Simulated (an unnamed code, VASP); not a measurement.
# Cross-check of Ag2S (Ag2S alpha) between VASP and the unnamed code

Wanted: the spread between two codes on one cell, functional and k mesh. The cell is taken from a series of runs on this material, whose earlier steps may have relaxed, scaled, displaced or heated it; both programs get it as it stands.

Method: plane waves, with VASP 6.6.1 beside it; LDA, in the unnamed code.

## Step 1: Starting point

It takes space group P2_1/c (No. 14, monoclinic). Conventional cell: a = 4.231 Å, b = 6.930 Å, c = 8.290 Å, α = 90.00°, β = 110.70°, γ = 90.00°. Nearest to Ag lie 3 S at 2.48 to 3.03 Å. Nearest to Ag lie 4 S at 2.55 to 2.99 Å. Nearest to S lie 7 Ag at 2.48 to 3.03 Å. Farther neighbours and most contacts between anions are not listed.

Coordinates:

```cif
data_structure
_symmetry_space_group_name_H-M 'P 1'
_symmetry_Int_Tables_number 1
_cell_length_a 4.2310
_cell_length_b 6.9300
_cell_length_c 8.2904
_cell_angle_alpha 90.000
_cell_angle_beta 110.698
_cell_angle_gamma 90.000
_cell_volume 227.39
loop_
_atom_site_label
_atom_site_type_symbol
_atom_site_fract_x
_atom_site_fract_y
_atom_site_fract_z
_atom_site_occupancy
Ag1 Ag 0.45620 0.98310 0.69250 1
Ag2 Ag 0.54380 0.48310 0.80750 1
Ag3 Ag 0.54380 0.01690 0.30750 1
Ag4 Ag 0.45620 0.51690 0.19250 1
Ag5 Ag 0.85350 0.67870 0.56380 1
Ag6 Ag 0.14650 0.17870 0.93620 1
Ag7 Ag 0.14650 0.32130 0.43620 1
Ag8 Ag 0.85350 0.82130 0.06380 1
S9 S 0.23880 0.76200 0.86940 1
S10 S 0.76120 0.26200 0.63060 1
S11 S 0.76120 0.23800 0.13060 1
S12 S 0.23880 0.73800 0.36940 1
```

## Step 2: unnamed code: single point, LDA

The unnamed code runs on its default PAW (the set named soft_2) files.

A single point takes one fixed geometry, so differences don't come from the geometry; what else differs is listed under the comparison.

Contents of input.yaml:

```yaml
crystal:
  lattice:
    - [4.231, 0.0, 0.0]
    - [0.0, 6.93, 0.0]
    - [-2.9302236439, 0.0, 7.7552644279]
  atoms:
    - { symbol: Ag, position: [0.4562, 0.9831, 0.6925] }
    - { symbol: Ag, position: [0.5438, 0.4831, 0.8075] }
    - { symbol: Ag, position: [0.5438, 0.0169, 0.3075] }
    - { symbol: Ag, position: [0.4562, 0.5169, 0.1925] }
    - { symbol: Ag, position: [0.8535, 0.6787, 0.5638] }
    - { symbol: Ag, position: [0.1465, 0.1787, 0.9362] }
    - { symbol: Ag, position: [0.1465, 0.3213, 0.4362] }
    - { symbol: Ag, position: [0.8535, 0.8213, 0.0638] }
    - { symbol: S, position: [0.2388, 0.762, 0.8694] }
    - { symbol: S, position: [0.7612, 0.262, 0.6306] }
    - { symbol: S, position: [0.7612, 0.238, 0.1306] }
    - { symbol: S, position: [0.2388, 0.738, 0.3694] }
kpoints:
  mp_grid: { grid: [6, 4, 4] }
hamiltonian:
  xc: lda
scf:
  occupations: { method: fixed }
  n_extra_bands: 155
output:
  optics: { e_range: [0, 25], de: 0.1, sigma: 0.2 }
```

Run with:

```bash
$ dft run input.yaml --threads 3 --pin off --max-ram 92160MiB --backend cuda --events-out ev --progress --plain --runs-dir out --devices 1 --max-vram 13GiB
```

Numbers of over 12 decimals in the logs are rounded to 6 here.

The log of the run:

```text
scf.n_extra_bands = 155 over 88 filled bands (N_el = 176.0): the run solves 243 bands
GPUs: using 1 of 1 available (devices: 1).
Engine: dft, x86_64-unknown-linux-gnu
Pseudopotentials: kind: paw
Pseudopotential: Ag, paw, valence charge 19, recommended cutoff 420 eV (normal), Ag.paw
Pseudopotential: S, paw, valence charge 6, recommended cutoff 420 eV (normal), S.paw
Functional definition: SPW92
  exchange = slater_x
  correlation = pw_c
device memory: the entry about to start is reckoned to put 8.2 GiB on a device that reports 34.7 GiB free (of which the cap on the GPU budget leaves the run 13.0 GiB)
GPU FFT provider: cuFFT
GPU libraries: cuBLAS 13.8.2, cuFFT 12.4.0, cuSOLVER 12.3.4
Crystal: 12 atoms, lattice volume = 227.391 Å³
Basis set: ecut = 420 eV, 4439 PW (Γ)
Bands: 243, of which v1, the nominal top of the filled ones, is band 88 counted from 1 (87 counted from 0)
Symmetry: 4 space group operations
Space group: P21/c (ITA 14), of the structure as read, at distance tolerance 6.1e-5 Å
k-points: 42 of 96
Non-local potential: Ag, projectors of the file, l = 0: 3, l = 1: 2, l = 2: 2, l = 3: 1
Non-local potential: S, projectors of the file, l = 0: 2, l = 1: 2, l = 2: 2
PAW form: soft (Blöchl's): semilocal exchange-correlation on the pseudo side does not see the compensation charge
PAW frozen core: Ag, regenerated for the run's functional, and the local potential with it (the file was generated under x = pbe(κ = 0.804, μ = 0.219515), c = pbe(β = 0.066725))
PAW frozen core: S, regenerated for the run's functional, and the local potential with it (the file was generated under x = pbe(κ = 0.804, μ = 0.219515), c = pbe(β = 0.066725))
PAW one-centre angular grid: Ag, 590 points (default); XC on 64 Gauss nodes
PAW one-centre angular grid: S, 110 points (default); XC on 64 Gauss nodes
Initial density: superposition of atomic densities (neutral atoms: chi_scale 0, normalization atom), corrected by the library's trained network
Initial wavefunctions: pseudopotential atomic-orbital guess
GPU buffer pool allocated for 86400 grid points (all kernels)
GPU transforms: local potential and band sums: pruned to the plane-wave sphere, on 30×48×60
Functional: x = slater, c = lda
SCF iter   1: F=—  HF=-63142.947320 eV  |F-HF|=—  |Δ(HF+E_count)|=         —  Δρ=1.28e-2  dr2=3.54e-1  ethr=1.77e-3  ⟨swp⟩=4.8  Hψ=34769  notcnv=0  defer=6374
preconditioner: auto → Resta (q_TF=auto, 2.614 Å⁻¹)  ε∞=2.0  [insulator: Δε(μ)=0.559 eV  Ē_g=26.680 eV  n_scr=72 (ndim 8)  ℏωp=26.1 eV  f_vac=0.002  ε∞_Penn≈2.0]
SCF iter   2: F=—  HF=-63142.843761 eV  |F-HF|=—  |Δ(HF+E_count)|=   1.04e-1  Δρ=4.18e-3  dr2=2.30e-2  ethr=2.01e-4  ⟨swp⟩=3.0  Hψ=13712  notcnv=0  defer=6426
SCF iter   3: F=—  HF=-63142.841236 eV  |F-HF|=—  |Δ(HF+E_count)|=   2.53e-3  Δρ=1.88e-3  dr2=4.14e-3  ethr=1.30e-5  ⟨swp⟩=2.0  Hψ=6176  notcnv=0  defer=6426
SCF iter   4: F=—  HF=-63142.841045 eV  |F-HF|=—  |Δ(HF+E_count)|=   1.91e-4  Δρ=5.52e-4  dr2=3.68e-4  ethr=2.35e-6  ⟨swp⟩=2.2  Hψ=5932  notcnv=0  defer=6384
SCF iter   5: F=—  HF=-63142.836127 eV  |F-HF|=—  |Δ(HF+E_count)|=   4.92e-3  Δρ=7.03e-5  dr2=7.42e-6  ethr=2.09e-7  ⟨swp⟩=2.0  Hψ=6097  notcnv=0  defer=6297
SCF iter   6: F=—  HF=-63142.838783 eV  |F-HF|=—  |Δ(HF+E_count)|=   2.66e-3  Δρ=4.15e-5  dr2=3.55e-6  ethr=4.22e-9  ⟨swp⟩=2.2  Hψ=7397  notcnv=0  defer=6297
SCF iter   7: F=—  HF=-63142.838783 eV  |F-HF|=—  |Δ(HF+E_count)|=   7.18e-7  Δρ=6.27e-6  dr2=4.79e-8  ethr=2.02e-9  ⟨swp⟩=2.0  Hψ=6021  notcnv=0  defer=6297
SCF iter   8: F=—  HF=-63142.838783 eV  |F-HF|=—  |Δ(HF+E_count)|=   6.34e-9  Δρ=1.12e-6  dr2=2.13e-9  ethr=2.72e-11  ⟨swp⟩=2.0  Hψ=6326  notcnv=0  defer=6297
SCF iter   9: F=—  HF=-63142.838783 eV  |F-HF|=—  |Δ(HF+E_count)|=  8.22e-10  Δρ=2.57e-7  dr2=2.69e-10  ethr=1.21e-12  ⟨swp⟩=2.0  Hψ=6140  notcnv=0  defer=6297
SCF iter  10: F=-63142.838783 eV  HF=-63142.838783 eV  |F-HF|=0.00e0  |Δ(HF+E_count)|=  2.91e-11  Δρ=6.95e-8  dr2=9.57e-12  ethr=1.00e-12  ⟨swp⟩=11.9  Hψ=75913  notcnv=0
SCF 1 converged in 10 iterations: F = -63142.838783 eV  dr2 = 9.57e-12
  greatest PAW one-centre occupation: 1.002 electrons in one spin orbital (limit 2), on the Ag atom at site 3 (counted from 0), in its partial waves of l = 0
device memory: the entry about to start is reckoned to put 0.1 GiB on a device that reports 27.2 GiB free (of which the cap on the GPU budget leaves the run 13.0 GiB)
Optics k sum: 0 of 42 k-points
Optics k sum: 3 of 42 k-points
[...]
Optics k sum: 36 of 42 k-points
[...]
k-point 1: bands = [... 84 lower, 10.9671, 11.0791, 11.3665, 11.5542, 12.6468, 13.1302, 13.7649, 14.5688, ... 151 higher]
  k-point 2: bands = [... 84 lower, 10.9968, 10.9968, 11.4036, 11.4036, 13.1946, 13.1946, 14.0802, 14.0802, ... 151 higher]
  k-point 41: bands = [... 84 lower, 10.9995, 10.9995, 11.0714, 11.0714, 13.9327, 13.9327, 14.5625, 14.5625, ... 151 higher]
```

The job ended after 4.6 min (1 × NVIDIA H100 80GB HBM3 (shared by up to 6 runs) with 3 threads of AMD EPYC 7R13 (Zen 3), shared host; peak memory 6.2 GiB).

## Step 3: VASP: single point, LDA

The same cell, functional (in two slightly different forms) and mesh now go to VASP, with its own data sets.

Lines of VASP's logs that name or quote its potential files are left out.

Contents of INCAR:

```
ALGO = Normal
EDIFF = 1E-6
ENCUT = 520
ISIF = 2
ISMEAR = 0
LASPH = True
LCHARG = False
LREAL = False
LWAVE = False
NBANDS = 68
NELM = 100
PREC = Accurate
SIGMA = 0.01
```

Contents of POSCAR:

```
Ag2S
1.0
    4.2310000000      0.0000000000      0.0000000000
    0.0000000000      6.9300000000      0.0000000000
   -2.9302236439      0.0000000000      7.7552644279
Ag S
8 4
Direct
    0.4562000000      0.9831000000      0.6925000000
    0.5438000000      0.4831000000      0.8075000000
    0.5438000000      0.0169000000      0.3075000000
    0.4562000000      0.5169000000      0.1925000000
    0.8535000000      0.6787000000      0.5638000000
    0.1465000000      0.1787000000      0.9362000000
    0.1465000000      0.3213000000      0.4362000000
    0.8535000000      0.8213000000      0.0638000000
    0.2388000000      0.7620000000      0.8694000000
    0.7612000000      0.2620000000      0.6306000000
    0.7612000000      0.2380000000      0.1306000000
    0.2388000000      0.7380000000      0.3694000000
```

Contents of KPOINTS:

```
k-points
0
Gamma
  6 4 4
```

The projector-augmented-wave data sets are Ag and S (LDA family, release 64).

Run with:

```bash
$ mpirun -np 1 vasp_std > vasp.out
```

The log of the run:

```text
[banner, memory and clock lines left out]
POSCAR found type information on POSCAR AgS
 POSCAR found :  2 types and      12 ions
 LDA part: xc-table for (Slater(with rela. corr.)+CA(PZ))
 , standard interpolation
 POSCAR, INCAR and KPOINTS ok, starting setup
 FFT: planning ... GRIDC
 FFT: planning ... GRID_SOFT
 FFT: planning ... GRID
 WAVECAR not read
 entering main loop
N       E                     dE             d eps       ncg     rms          rms(c)
DAV:   1     0.759094948248E+03    0.75909E+03   -0.55271E+04  5712   0.157E+03
DAV:   2    -0.761074856664E+01   -0.76671E+03   -0.73206E+03  6044   0.350E+02
DAV:   3    -0.505561454624E+02   -0.42945E+02   -0.41954E+02  6496   0.781E+01
DAV:   4    -0.514789078674E+02   -0.92276E+00   -0.91693E+00  6324   0.119E+01
DAV:   5    -0.514939233238E+02   -0.15015E-01   -0.15005E-01  6280   0.154E+00    0.213E+01
DAV:   6    -0.486040746830E+02    0.28898E+01   -0.11398E+01  6620   0.206E+01    0.159E+01
DAV:   7    -0.486482364959E+02   -0.44162E-01   -0.17887E+00  5948   0.503E+00    0.749E+00
DAV:   8    -0.485954134893E+02    0.52823E-01   -0.12424E-01  6000   0.153E+00    0.111E+00
DAV:   9    -0.485899768733E+02    0.54366E-02   -0.18287E-02  6200   0.957E-01    0.363E-01
DAV:  10    -0.485901204631E+02   -0.14359E-03   -0.42204E-03  6152   0.261E-01    0.197E-01
DAV:  11    -0.485900465674E+02    0.73896E-04   -0.31403E-04  6216   0.120E-01    0.535E-02
DAV:  12    -0.485900455010E+02    0.10664E-05   -0.55739E-05  6032   0.239E-02    0.139E-02
DAV:  13    -0.485900452302E+02    0.27081E-06   -0.20429E-06  4176   0.597E-03
   1 F= -.48590045E+02 E0= -.48590045E+02  d E =-.292511E-11
```

OUTCAR, selected parts (step 3):

```text
 ion  position               nearest neighbor table
   1  0.456  0.983  0.693-  10 2.48   9 2.51  12 3.03   6 3.08   5 3.11   7 3.12   8 3.15   5 3.19
                             6 3.21   3 3.35   2 3.58   2 3.58
   2  0.544  0.483  0.807-   9 2.48  10 2.51  11 3.03   5 3.08   6 3.11   8 3.12   7 3.15   6 3.19
                             5 3.21   4 3.35   1 3.58   1 3.58
   3  0.544  0.017  0.307-  12 2.48  11 2.51  10 3.03   8 3.08   7 3.11   5 3.12   6 3.15   7 3.19
                             8 3.21   1 3.35   4 3.58   4 3.58
   4  0.456  0.517  0.193-  11 2.48  12 2.51   9 3.03   7 3.08   8 3.11   6 3.12   5 3.15   8 3.19
                             7 3.21   2 3.35   3 3.58   3 3.58
   5  0.853  0.679  0.564-   9 2.55  12 2.56  12 2.70  10 2.99   2 3.08   1 3.11   7 3.12   3 3.12
                             4 3.15   1 3.19   2 3.21
   6  0.147  0.179  0.936-  10 2.55  11 2.56  11 2.70   9 2.99   1 3.08   2 3.11   8 3.12   4 3.12
                             3 3.15   2 3.19   1 3.21
   7  0.147  0.321  0.436-  11 2.55  10 2.56  10 2.70  12 2.99   4 3.08   3 3.11   5 3.12   1 3.12
                             2 3.15   3 3.19   4 3.21
   8  0.853  0.821  0.064-  12 2.55   9 2.56   9 2.70  11 2.99   3 3.08   4 3.11   6 3.12   2 3.12
                             1 3.15   4 3.19   3 3.21
   9  0.239  0.762  0.869-   2 2.48   1 2.51   5 2.55   8 2.56   8 2.70   6 2.99   4 3.03
  10  0.761  0.262  0.631-   1 2.48   2 2.51   6 2.55   7 2.56   7 2.70   5 2.99   3 3.03
  11  0.761  0.238  0.131-   4 2.48   3 2.51   7 2.55   6 2.56   6 2.70   8 2.99   2 3.03
  12  0.239  0.738  0.369-   3 2.48   4 2.51   8 2.55   5 2.56   5 2.70   7 2.99   1 3.03

----------------------------------------------------------------------------------------

  volume of cell :     227.3908

  direct lattice vectors                    reciprocal lattice vectors
     4.231000000  0.000000000  0.000000000     0.236350745  0.000000000  0.089301989
     0.000000000  6.930000000  0.000000000     0.000000000  0.144300144  0.000000000
    -2.930223644  0.000000000  7.755264428     0.000000000  0.000000000  0.128944668

 k-point    23 :      -0.3333    0.2500    0.2500
  band No.  band energies     occupation
      1      -6.8242      2.00000
      2      -6.5844      2.00000
      3      -6.5728      2.00000
      4      -6.4953      2.00000
      5       0.1744      2.00000
      6       0.2011      2.00000
      7       0.2587      2.00000
      8       0.5187      2.00000
      9       0.5831      2.00000
     10       0.7237      2.00000
     11       0.8273      2.00000
     12       1.0699      2.00000
     13       1.1261      2.00000
     14       1.1632      2.00000
     15       1.2687      2.00000
     16       1.4496      2.00000
     17       1.6495      2.00000
     18       1.6984      2.00000
     19       1.7633      2.00000
     20       1.8081      2.00000
     21       1.8381      2.00000
     22       1.9170      2.00000
     23       1.9963      2.00000
     24       2.0206      2.00000
     25       2.1028      2.00000
     26       2.1795      2.00000
     27       2.2660      2.00000
     28       2.3248      2.00000
     29       2.3625      2.00000
     30       2.3873      2.00000
     31       2.4325      2.00000
     32       2.5245      2.00000
     33       2.5471      2.00000
     34       2.5770      2.00000
     35       2.6231      2.00000
     36       2.6692      2.00000
     37       2.7015      2.00000
     38       2.7571      2.00000
     39       2.7861      2.00000
     40       2.8054      2.00000
     41       2.8449      2.00000
     42       2.9523      2.00000
     43       2.9694      2.00000
     44       3.0488      2.00000
     45       3.0813      2.00000
     46       3.2008      2.00000
     47       3.4781      2.00000
     48       3.8191      2.00000
     49       3.9458      2.00000
     50       4.0425      2.00000
     51       4.4337      2.00000
     52       4.7051      2.00000
     53       5.0378      2.00000
     54       5.2840      2.00000
[...]
67      10.9611      0.00000
     68      11.0982      0.00000

 k-point    24 :      -0.1667    0.2500    0.2500
  band No.  band energies     occupation
      1      -7.0092      2.00000
      2      -6.6579      2.00000
      3      -6.6350      2.00000
      4      -6.4727      2.00000
      5       0.0837      2.00000
      6       0.1644      2.00000
      7       0.2650      2.00000
      8       0.4549      2.00000
      9       0.6124      2.00000
     10       0.6662      2.00000
     11       0.8839      2.00000
     12       0.9075      2.00000
     13       1.0753      2.00000
     14       1.1693      2.00000
     15       1.3549      2.00000
     16       1.3736      2.00000
     17       1.5811      2.00000
     18       1.6265      2.00000
     19       1.7458      2.00000
     20       1.8582      2.00000
     21       1.8699      2.00000
     22       1.9282      2.00000
     23       1.9697      2.00000
     24       2.0132      2.00000
     25       2.1128      2.00000
     26       2.1374      2.00000
     27       2.2287      2.00000
     28       2.2602      2.00000
     29       2.3416      2.00000
     30       2.3728      2.00000
     31       2.4770      2.00000
     32       2.5390      2.00000
     33       2.5870      2.00000
     34       2.6321      2.00000
     35       2.6718      2.00000
     36       2.6897      2.00000
     37       2.7276      2.00000
     38       2.7769      2.00000
     39       2.8080      2.00000
     40       2.8465      2.00000
     41       2.8729      2.00000
     42       2.9666      2.00000
     43       3.0636      2.00000
     44       3.0991      2.00000
     45       3.2628      2.00000
     46       3.3949      2.00000
     47       3.5586      2.00000
     48       3.9045      2.00000
     49       4.1667      2.00000
     50       4.4867      2.00000
     51       4.7374      2.00000
     52       4.9554      2.00000
     53       5.0432      2.00000
     54       5.2492      2.00000
[...]
67      11.4325      0.00000
     68      11.7647      0.00000

 [... further k-points ...]

------------------------ aborting loop because EDIFF is reached ----------------------------------------

  FORCE on cell =-STRESS in cart. coord.  units (eV):
  Direction    XX          YY          ZZ          XY          YZ          ZX
  --------------------------------------------------------------------------------------
  augment   661.62087   661.07121   661.58661    -0.00000     0.00000     0.33914
  -------------------------------------------------------------------------------------
  Total       -8.8849662     -8.4606981    -10.2656757      0.0000000      0.0000000      0.9159497
  in kB      -62.6027614    -59.6134026    -72.3311305      0.0000000      0.0000000      6.4537086
  external PRESSURE =     -64.8490982 kB  Pullay stress =       0.0000000 kB

 VOLUME and BASIS-vectors are now :
 -----------------------------------------------------------------------------
  energy-cutoff  :      520.00
  volume of cell :      227.39
      direct lattice vectors                 reciprocal lattice vectors
     4.231000000  0.000000000  0.000000000     0.236350745  0.000000000  0.089301989
     0.000000000  6.930000000  0.000000000     0.000000000  0.144300144  0.000000000
    -2.930223644  0.000000000  7.755264428     0.000000000  0.000000000  0.128944668

 POSITION                                       TOTAL-FORCE (eV/Angst)
 -----------------------------------------------------------------------------------
     -0.09900      6.81288      5.37052        -0.008053     -0.011337      0.169768
     -0.06534      3.34788      6.26238         0.008053     -0.011337     -0.169768
      1.39977      0.11712      2.38474         0.008053      0.011337     -0.169768
      1.36611      3.58212      1.49289        -0.008053      0.011337      0.169768
      1.95910      4.70339      4.37242        -0.006580      0.087676      0.005112
     -2.12343      1.23839      7.26048         0.006580      0.087676     -0.005112
     -0.65832      2.22661      3.38285         0.006580     -0.087676     -0.005112
      3.42421      5.69161      0.49479        -0.006580     -0.087676      0.005112
     -1.53717      5.28066      6.74243         0.329947      0.065517     -0.212550
      1.37284      1.81566      4.89047        -0.329947      0.065517      0.212550
      2.83795      1.64934      1.01284        -0.329947     -0.065517      0.212550
     -0.07206      5.11434      2.86479         0.329947     -0.065517     -0.212550
 -----------------------------------------------------------------------------------
    total drift:                               -0.000000     -0.000000      0.000000

  FREE ENERGIE OF THE ION-ELECTRON SYSTEM (eV)
  ---------------------------------------------------
  free  energy   TOTEN  =       -48.5900452302 eV

  energy  without entropy=      -48.5900452302  energy(sigma->0) =      -48.59004523
```

The run ends at a pressure of -6.48 GPa, with forces up to 0.40 eV/Å.

## Step 4: Comparison

Known differences besides the potentials themselves: the two LDA forms differ slightly; fixed occupations in the unnamed code, narrow Gaussian smearing in VASP; the data sets hold 176 valence electrons in the unnamed code (on its default PAW (the set named soft_2) files) and 112 in VASP; the cutoff is 420 eV in the unnamed code and 520 eV in VASP; VASP's log shows a relativistic correction to its local exchange, the unnamed code's none. Total energies have different zeros and are not compared.

Both answers:

| quantity | unnamed code | VASP | difference |
| --- | --- | --- | --- |
| gap on the k mesh (eV) | 0.577 | 0.589 | -0.012 |

A gap on the mesh is an upper bound, since the band edges may lie between its points.

## Step 5: Results

```json
{"difference in gap on the k mesh (single point, LDA)": "-0.012 eV"}
```

What this shows: The difference in gap on the k mesh is -0.012 eV (single point, LDA), within the 0.08 eV picked in this series as the mark of a large difference. The data sets hold unlike numbers of valence electrons (176 in the unnamed code and 112 in VASP), so part of the differences may come from the potentials. Such differences can come from data sets, numerical settings and the points named under the comparisons, not from the functional's error against experiment.

[Lines on the potential files, build, host, timing and source positions are cut from VASP's logs without a mark.]

[Logs are printed without paths, hosts, clocks, repeated set-up lines and the standing remarks that a program may print on its own settings, such as how far it seeks lower states.]

[Hosts, paths, dates, database ids (printed as entryN), source tags and the programs' standing remarks are cut or masked in the printed files.]

[VASP runs that did not converge can be left out without a line of their own.]
